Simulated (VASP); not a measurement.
# MnGe under changes of volume

One of the cells (13.450 Å³/atom); the others are scaled copies at fixed shape and fractional positions:

```xyz
8
Lattice="4.7563 0.0000 0.0000 0.0000 4.7563 0.0000 0.0000 0.0000 4.7563" Properties=species:S:1:pos:R:3 pbc="T T T"
Ge    0.7498    0.7498    0.7498
Ge    3.1279    1.6284    4.0065
Ge    4.0065    3.1279    1.6284
Ge    1.6284    4.0065    3.1279
Mn    4.1042    4.1042    4.1042
Mn    1.7260    3.0303    0.6521
Mn    0.6521    1.7260    3.0303
Mn    3.0303    0.6521    1.7260
```

The cell is a database's computed one.

```yaml
Program: VASP 6.6.1
Functional: PBE
Potentials_or_basis: VASP PAW PBE potentials, release 64 (Ge_d, Mn_pv)
Cutoff: 520 eV
k_mesh: 6 × 6 × 6
Occupations: fermi-dirac, width 0.05 eV
Spin: collinear spin, ferromagnetic start
Starting_moments: "[0.0, 0.0, 0.0, 0.0, 4.0, 4.0, 4.0, 4.0] μB"
```

| volume (Å³/atom) | energy over the lowest point (meV/atom) | pressure (GPa) | moment (μB per cell) | largest force (eV/Å) |
| --- | --- | --- | --- | --- |
| 12.395 | 45.80 | 13.6 | 6.90 | 0.167 |
| 12.659 | 25.28 | 10.0 | 7.37 | 0.135 |
| 12.922 | 11.15 | 6.4 | 7.62 | 0.115 |
| 13.450 | 0.00 | 0.1 | 7.93 | 0.072 |
| 13.714 | ? | ? | ? | ? |
| 13.977 | 8.28 | -5.0 | 8.14 | 0.137 |

Question: What does the run at 13.714 Å³/atom give?

Answer: Energy over the lowest point 1.94 meV/atom; pressure -2.6 GPa; moment 8.04 μB per cell; largest force 0.093 eV/Å.

Worked out: A Birch-Murnaghan fit of order 3 (a polynomial in V^(-2/3)) to the other rows has its minimum at 13.47 Å³/atom with B0 = V·E''(V) = 149 GPa and B' = 3.7 at fixed shape and positions, which overstates the stiffness. It gives 1.93 meV/atom at 13.714 Å³/atom, against the run's 1.94, and -dE/dV = -2.6 GPa, against -2.6. A parabola through the other rows of the moment, of slope 0.241 μB per Å³/atom there, gives 8.09 μB, against the run's 8.04.

Energies are extrapolated to zero smearing.

Timing: 6 timed runs behind this (PBE equation of state; inputs of 8 atoms) took 3 to 5.1 min of wall time each (median 4.4 min), on one MPI rank of Intel Xeon 6975P-C (Granite Rapids). Launch command: `mpirun -np 1 vasp_std > vasp.out`. The hosts were shared with other jobs, which can slow a run.
